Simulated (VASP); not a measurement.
# Ag2O: molecular dynamics, part 2 of 3

What do the atoms of Ag2O do when heated? The start is a cell from a database of measured crystal structures.

VASP 6.6.1; PBE with D3(BJ); plane waves and PAW (Ag, O).

So far. Step 2 (Relax the host): The run ended after 2 ionic steps, 0.015 eV below its first step, once forces and stress met EDIFFG = -0.02.

The database entry behind the starting cell is an old determination (1922), so it need not match the best structure at ambient conditions.

## Step 3: Molecular dynamics

System of this step: Ag2O. It takes space group Pn-3m (No. 224, cubic). Conventional cell: a = 4.757 Å, b = 4.757 Å, c = 4.757 Å, α = 90.00°, β = 90.00°, γ = 90.00°. Ag has 2 O at 2.06 Å nearest. Nearest to O lie 4 Ag at 2.06 Å. Farther neighbours and most contacts between anions are not listed.

Few k-points, a looser threshold and, at fixed cell, a modest cutoff make many steps affordable, at some cost in the accuracy of forces and more in that of pressure. The electronic smearing is set to the highest ionic temperature of the stage, and to no less than 300 K.

The input, INCAR:

```
SYSTEM = Ag2O
PREC = Normal
ENCUT = 340
EDIFF = 1E-04
NELM = 120
ISMEAR = -1
SIGMA = 0.0776
LREAL = Auto
ALGO = VeryFast
GGA = PE
IVDW = 12
NBANDS = 138
LWAVE = .FALSE.
LCHARG = .FALSE.
NCORE = 4
IBRION = 0
NSW = 180
POTIM = 1
TEBEG = 300
TEEND = 900
ISYM = 0
ISIF = 2
NELMIN = 4
MAXMIX = 40
NBLOCK = 5
RANDOM_SEED = 287688 0 0
NWRITE = 1
MDALGO = 0
SMASS = -1
```

The input, POSCAR:

```
Ag2O
1.0
   -4.7565278318      4.7565278318      4.7565278318
    4.7565278318     -4.7565278318      4.7565278318
    4.7565278318      4.7565278318     -4.7565278318
Ag O
16 8
Direct
    0.5000000000      0.7500000000      0.5000000000
    0.0000000000      0.2500000000      0.5000000000
    0.0000000000      0.7500000000      0.0000000000
    0.5000000000      0.2500000000      0.0000000000
    0.5000000000      0.5000000000      0.7500000000
    0.0000000000      0.0000000000      0.7500000000
    0.0000000000      0.5000000000      0.2500000000
    0.5000000000      0.0000000000      0.2500000000
    0.7500000000      0.5000000000      0.5000000000
    0.2500000000      0.0000000000      0.5000000000
    0.2500000000      0.5000000000      0.0000000000
    0.7500000000      0.0000000000      0.0000000000
    0.2500000000      0.2500000000      0.2500000000
    0.7500000000      0.7500000000      0.2500000000
    0.7500000000      0.2500000000      0.7500000000
    0.2500000000      0.7500000000      0.7500000000
    0.5000000000      0.5000000000      0.5000000000
    0.0000000000      0.0000000000      0.5000000000
    0.0000000000      0.5000000000      0.0000000000
    0.5000000000      0.0000000000      0.0000000000
    0.0000000000      0.0000000000      0.0000000000
    0.5000000000      0.5000000000      0.0000000000
    0.5000000000      0.0000000000      0.5000000000
    0.0000000000      0.5000000000      0.5000000000
```

The input, KPOINTS:

```
Automatic mesh
0
Gamma
2 2 2
0 0 0
```

The projector-augmented-wave data sets are Ag and O (PBE family, release 64).

Run with:

```console
$ mpirun -np 4 vasp_std
```

What it wrote:

```text
[banner, memory and clock lines left out]
running    4 mpi-ranks, on    1 nodes
 distrk:  each k-point on    4 cores,    1 groups
 distr:  one band on    4 cores,    1 groups

 POSCAR found type information on POSCAR AgO
 POSCAR found :  2 types and      24 ions
 LDA part: xc-table for (Slater+PW92), standard interpolation
 POSCAR, INCAR and KPOINTS ok, starting setup
 FFT: planning ... GRIDC
 FFT: planning ... GRID_SOFT
 FFT: planning ... GRID
 WAVECAR not read
 prediction of wavefunctions initialized - no I/O
 entering main loop
       N       E                     dE             d eps       ncg     rms          rms(c)
RMM:   1     0.209514420256E+04    0.20951E+04   -0.73613E+04  1104   0.996E+02
RMM:   2     0.502050035666E+03   -0.15931E+04   -0.17989E+04  1104   0.290E+02
RMM:   3     0.866547477174E+02   -0.41540E+03   -0.43888E+03  1104   0.130E+02
RMM:   4    -0.489958468768E+02   -0.13565E+03   -0.10486E+03  1104   0.704E+01
RMM:   5    -0.874285754059E+02   -0.38433E+02   -0.27539E+02  1104   0.349E+01
RMM:   6    -0.975087148976E+02   -0.10080E+02   -0.77194E+01  1104   0.176E+01
RMM:   7    -0.100248294034E+03   -0.27396E+01   -0.22671E+01  1104   0.913E+00
RMM:   8    -0.101056959587E+03   -0.80867E+00   -0.67871E+00  1104   0.470E+00
RMM:   9    -0.101304022138E+03   -0.24706E+00   -0.22498E+00  2228   0.245E+00
RMM:  10    -0.101375444850E+03   -0.71423E-01   -0.69701E-01  2237   0.108E+00
RMM:  11    -0.101385908032E+03   -0.10463E-01   -0.95659E-02  2252   0.480E-01
RMM:  12    -0.101388752190E+03   -0.28442E-02   -0.28709E-02  2197   0.223E-01    0.396E+01
RMM:  13    -0.880816105031E+02    0.13307E+02   -0.75885E+01  3991   0.191E+01    0.283E+01
RMM:  14    -0.863734026067E+02    0.17082E+01   -0.65064E+00  3469   0.575E+00    0.161E+01
RMM:  15    -0.861578934787E+02    0.21551E+00   -0.21154E-01  2393   0.145E+00    0.274E-01
RMM:  16    -0.861581086848E+02   -0.21521E-03   -0.58389E-03  2208   0.240E-01    0.139E-01
RMM:  17    -0.861587233550E+02   -0.61467E-03   -0.99704E-04  2043   0.984E-02    0.676E-02
RMM:  18    -0.861588341330E+02   -0.11078E-03   -0.19081E-04  1374   0.372E-02    0.260E-02
RMM:  19    -0.861588420335E+02   -0.79005E-05   -0.49436E-05  1250   0.150E-02
      1 T=   303. E= -.92800421E+02 F= -.93702230E+02 E0= -.93677154E+02  EK= 0.90181E+00 SP= 0.00E+00 SK= 0.00E+00
 bond charge predicted
       N       E                     dE             d eps       ncg     rms          rms(c)
RMM:   1    -0.861459833445E+02    0.12851E-01   -0.29483E+00  2208   0.460E+00    0.377E-01
RMM:   2    -0.861544165353E+02   -0.84332E-02   -0.11374E-01  2208   0.123E+00    0.236E-01
RMM:   3    -0.861555618694E+02   -0.11453E-02   -0.12504E-02  2208   0.347E-01    0.120E-01
RMM:   4    -0.861556480831E+02   -0.86214E-04   -0.17815E-03  2160   0.132E-01    0.507E-02
RMM:   5    -0.861556727138E+02   -0.24631E-04   -0.43125E-04  1579   0.561E-02
      2 T=   302. E= -.92800798E+02 F= -.93699063E+02 E0= -.93673985E+02  EK= 0.89827E+00 SP= 0.00E+00 SK= 0.00E+00
[... from here on, the cycles between the ionic steps are left out ...]
      4 T=   294. E= -.92801156E+02 F= -.93673760E+02 E0= -.93648664E+02  EK= 0.87260E+00 SP= 0.00E+00 SK= 0.00E+00
      7 T=   310. E= -.92674546E+02 F= -.93595177E+02 E0= -.93570023E+02  EK= 0.92063E+00 SP= 0.00E+00 SK= 0.00E+00
     10 T=   272. E= -.92674282E+02 F= -.93484418E+02 E0= -.93459185E+02  EK= 0.81014E+00 SP= 0.00E+00 SK= 0.00E+00
     13 T=   311. E= -.92442806E+02 F= -.93366510E+02 E0= -.93341189E+02  EK= 0.92370E+00 SP= 0.00E+00 SK= 0.00E+00
     16 T=   353. E= -.92227751E+02 F= -.93278211E+02 E0= -.93252810E+02  EK= 0.10505E+01 SP= 0.00E+00 SK= 0.00E+00
     19 T=   341. E= -.92226359E+02 F= -.93239264E+02 E0= -.93213800E+02  EK= 0.10129E+01 SP= 0.00E+00 SK= 0.00E+00
     22 T=   374. E= -.92147760E+02 F= -.93260624E+02 E0= -.93235126E+02  EK= 0.11129E+01 SP= 0.00E+00 SK= 0.00E+00
     25 T=   395. E= -.92147959E+02 F= -.93321541E+02 E0= -.93296038E+02  EK= 0.11736E+01 SP= 0.00E+00 SK= 0.00E+00
     28 T=   402. E= -.92195320E+02 F= -.93389285E+02 E0= -.93363789E+02  EK= 0.11940E+01 SP= 0.00E+00 SK= 0.00E+00
     31 T=   403. E= -.92237894E+02 F= -.93437004E+02 E0= -.93411505E+02  EK= 0.11991E+01 SP= 0.00E+00 SK= 0.00E+00
     34 T=   407. E= -.92237876E+02 F= -.93448419E+02 E0= -.93422883E+02  EK= 0.12105E+01 SP= 0.00E+00 SK= 0.00E+00
     37 T=   415. E= -.92185266E+02 F= -.93420171E+02 E0= -.93394541E+02  EK= 0.12349E+01 SP= 0.00E+00 SK= 0.00E+00
     40 T=   394. E= -.92185249E+02 F= -.93355753E+02 E0= -.93329960E+02  EK= 0.11705E+01 SP= 0.00E+00 SK= 0.00E+00
     43 T=   415. E= -.92028985E+02 F= -.93262294E+02 E0= -.93236263E+02  EK= 0.12333E+01 SP= 0.00E+00 SK= 0.00E+00
     46 T=   453. E= -.91807277E+02 F= -.93155036E+02 E0= -.93128711E+02  EK= 0.13478E+01 SP= 0.00E+00 SK= 0.00E+00
     49 T=   416. E= -.91805299E+02 F= -.93041322E+02 E0= -.93014650E+02  EK= 0.12360E+01 SP= 0.00E+00 SK= 0.00E+00
     52 T=   460. E= -.91577427E+02 F= -.92945848E+02 E0= -.92918831E+02  EK= 0.13684E+01 SP= 0.00E+00 SK= 0.00E+00
     55 T=   438. E= -.91577372E+02 F= -.92879642E+02 E0= -.92852304E+02  EK= 0.13023E+01 SP= 0.00E+00 SK= 0.00E+00
     58 T=   483. E= -.91420030E+02 F= -.92855204E+02 E0= -.92827594E+02  EK= 0.14352E+01 SP= 0.00E+00 SK= 0.00E+00
     61 T=   503. E= -.91372300E+02 F= -.92868709E+02 E0= -.92840881E+02  EK= 0.14964E+01 SP= 0.00E+00 SK= 0.00E+00
     64 T=   515. E= -.91372561E+02 F= -.92904876E+02 E0= -.92876859E+02  EK= 0.15323E+01 SP= 0.00E+00 SK= 0.00E+00
     67 T=   523. E= -.91383953E+02 F= -.92939944E+02 E0= -.92911740E+02  EK= 0.15560E+01 SP= 0.00E+00 SK= 0.00E+00
     70 T=   528. E= -.91384057E+02 F= -.92952378E+02 E0= -.92923954E+02  EK= 0.15683E+01 SP= 0.00E+00 SK= 0.00E+00
     73 T=   530. E= -.91353748E+02 F= -.92930652E+02 E0= -.92901949E+02  EK= 0.15769E+01 SP= 0.00E+00 SK= 0.00E+00
     76 T=   553. E= -.91229951E+02 F= -.92875010E+02 E0= -.92845966E+02  EK= 0.16451E+01 SP= 0.00E+00 SK= 0.00E+00
     79 T=   526. E= -.91229426E+02 F= -.92791853E+02 E0= -.92762406E+02  EK= 0.15624E+01 SP= 0.00E+00 SK= 0.00E+00
     82 T=   559. E= -.91034863E+02 F= -.92697503E+02 E0= -.92667627E+02  EK= 0.16626E+01 SP= 0.00E+00 SK= 0.00E+00
     85 T=   527. E= -.91034770E+02 F= -.92601265E+02 E0= -.92570954E+02  EK= 0.15665E+01 SP= 0.00E+00 SK= 0.00E+00
     88 T=   567. E= -.90826259E+02 F= -.92511102E+02 E0= -.92480382E+02  EK= 0.16848E+01 SP= 0.00E+00 SK= 0.00E+00
     91 T=   603. E= -.90634314E+02 F= -.92428023E+02 E0= -.92396948E+02  EK= 0.17937E+01 SP= 0.00E+00 SK= 0.00E+00
     94 T=   576. E= -.90633489E+02 F= -.92345460E+02 E0= -.92314081E+02  EK= 0.17120E+01 SP= 0.00E+00 SK= 0.00E+00
     97 T=   611. E= -.90449291E+02 F= -.92266373E+02 E0= -.92234752E+02  EK= 0.18171E+01 SP= 0.00E+00 SK= 0.00E+00
    100 T=   585. E= -.90449289E+02 F= -.92188935E+02 E0= -.92157113E+02  EK= 0.17396E+01 SP= 0.00E+00 SK= 0.00E+00
    103 T=   622. E= -.90272208E+02 F= -.92121115E+02 E0= -.92089114E+02  EK= 0.18489E+01 SP= 0.00E+00 SK= 0.00E+00
    106 T=   653. E= -.90125516E+02 F= -.92067874E+02 E0= -.92035693E+02  EK= 0.19424E+01 SP= 0.00E+00 SK= 0.00E+00
    109 T=   640. E= -.90125173E+02 F= -.92027303E+02 E0= -.91994916E+02  EK= 0.19021E+01 SP= 0.00E+00 SK= 0.00E+00
    112 T=   666. E= -.90012121E+02 F= -.91991540E+02 E0= -.91958915E+02  EK= 0.19794E+01 SP= 0.00E+00 SK= 0.00E+00
    115 T=   649. E= -.90012289E+02 F= -.91942787E+02 E0= -.91909893E+02  EK= 0.19305E+01 SP= 0.00E+00 SK= 0.00E+00
    118 T=   667. E= -.89879043E+02 F= -.91862831E+02 E0= -.91829655E+02  EK= 0.19838E+01 SP= 0.00E+00 SK= 0.00E+00
    121 T=   703. E= -.89650168E+02 F= -.91741177E+02 E0= -.91707726E+02  EK= 0.20910E+01 SP= 0.00E+00 SK= 0.00E+00
    124 T=   647. E= -.89648562E+02 F= -.91573422E+02 E0= -.91539699E+02  EK= 0.19249E+01 SP= 0.00E+00 SK= 0.00E+00
    127 T=   699. E= -.89308920E+02 F= -.91387709E+02 E0= -.91353727E+02  EK= 0.20788E+01 SP= 0.00E+00 SK= 0.00E+00
    130 T=   642. E= -.89308538E+02 F= -.91216054E+02 E0= -.91181836E+02  EK= 0.19075E+01 SP= 0.00E+00 SK= 0.00E+00
    133 T=   714. E= -.88980270E+02 F= -.91102625E+02 E0= -.91068243E+02  EK= 0.21224E+01 SP= 0.00E+00 SK= 0.00E+00
    136 T=   753. E= -.88823038E+02 F= -.91062697E+02 E0= -.91028292E+02  EK= 0.22397E+01 SP= 0.00E+00 SK= 0.00E+00
    139 T=   758. E= -.88823269E+02 F= -.91077273E+02 E0= -.91043017E+02  EK= 0.22540E+01 SP= 0.00E+00 SK= 0.00E+00
    142 T=   773. E= -.88808891E+02 F= -.91107794E+02 E0= -.91073819E+02  EK= 0.22989E+01 SP= 0.00E+00 SK= 0.00E+00
    145 T=   779. E= -.88808927E+02 F= -.91124594E+02 E0= -.91090922E+02  EK= 0.23157E+01 SP= 0.00E+00 SK= 0.00E+00
    148 T=   784. E= -.88785797E+02 F= -.91115572E+02 E0= -.91082091E+02  EK= 0.23298E+01 SP= 0.00E+00 SK= 0.00E+00
    151 T=   803. E= -.88693056E+02 F= -.91081364E+02 E0= -.91047876E+02  EK= 0.23883E+01 SP= 0.00E+00 SK= 0.00E+00
    154 T=   785. E= -.88692867E+02 F= -.91025583E+02 E0= -.90991868E+02  EK= 0.23327E+01 SP= 0.00E+00 SK= 0.00E+00
    157 T=   811. E= -.88540767E+02 F= -.90952514E+02 E0= -.90918410E+02  EK= 0.24117E+01 SP= 0.00E+00 SK= 0.00E+00
    160 T=   782. E= -.88540769E+02 F= -.90864309E+02 E0= -.90829751E+02  EK= 0.23235E+01 SP= 0.00E+00 SK= 0.00E+00
    163 T=   814. E= -.88344754E+02 F= -.90764784E+02 E0= -.90729819E+02  EK= 0.24200E+01 SP= 0.00E+00 SK= 0.00E+00
    166 T=   853. E= -.88124720E+02 F= -.90661678E+02 E0= -.90626442E+02  EK= 0.25370E+01 SP= 0.00E+00 SK= 0.00E+00
    169 T=   821. E= -.88123786E+02 F= -.90563351E+02 E0= -.90528016E+02  EK= 0.24396E+01 SP= 0.00E+00 SK= 0.00E+00
    172 T=   862. E= -.87921773E+02 F= -.90485008E+02 E0= -.90449750E+02  EK= 0.25632E+01 SP= 0.00E+00 SK= 0.00E+00
    175 T=   845. E= -.87921737E+02 F= -.90434820E+02 E0= -.90399780E+02  EK= 0.25131E+01 SP= 0.00E+00 SK= 0.00E+00
    178 T=   884. E= -.87789656E+02 F= -.90418795E+02 E0= -.90384073E+02  EK= 0.26291E+01 SP= 0.00E+00 SK= 0.00E+00
    179 T=   885. E= -.87789604E+02 F= -.90420840E+02 E0= -.90386241E+02  EK= 0.26312E+01 SP= 0.00E+00 SK= 0.00E+00
Information: wavefunction orthogonal band  138  0.8978
Information: wavefunction orthogonal band  137  0.8708
Information: wavefunction orthogonal band  137  0.8478
Information: wavefunction orthogonal band  138  0.8889
 bond charge predicted
 prediction of wavefunctions
       N       E                     dE             d eps       ncg     rms          rms(c)
RMM:   1    -0.828803051136E+02   -0.57143E-02   -0.37043E-03  2150   0.965E-02    0.613E-03
RMM:   2    -0.828803320913E+02   -0.26978E-04   -0.38479E-04  1517   0.356E-02    0.159E-03
RMM:   3    -0.828803385221E+02   -0.64308E-05   -0.65936E-05  1205   0.141E-02    0.121E-03
RMM:   4    -0.828803395890E+02   -0.10669E-05   -0.10751E-05   663   0.681E-03
    180 T=   887. E= -.87789604E+02 F= -.90426593E+02 E0= -.90392122E+02  EK= 0.26370E+01 SP= 0.00E+00 SK= 0.00E+00
Information: wavefunction orthogonal band  136  0.8633
Information: wavefunction orthogonal band  136  0.8693
Information: wavefunction orthogonal band  135  0.8989
Information: wavefunction orthogonal band  137  0.8713
 bond charge predicted
 prediction of wavefunctions
 wavefunctions rotated
```

The job ended after 40 min (4 MPI ranks of Intel Xeon Platinum 8259CL at 2.50GHz (Skylake/Cascade Lake), shared host; peak memory 1.1 GiB).

(Continued in part 3 of 3.)

[Lines on the potential files, build, host, timing and source positions are cut from VASP's logs without a mark.]

[Logs are printed without paths, hosts, clocks, repeated set-up lines and the standing remarks that a program may print on its own settings, such as how far it seeks lower states.]

[Hosts, paths, dates, database ids (printed as entryN), source tags and the programs' standing remarks are cut or masked in the printed files.]

[Runs that stopped without an error message from VASP are left out.]
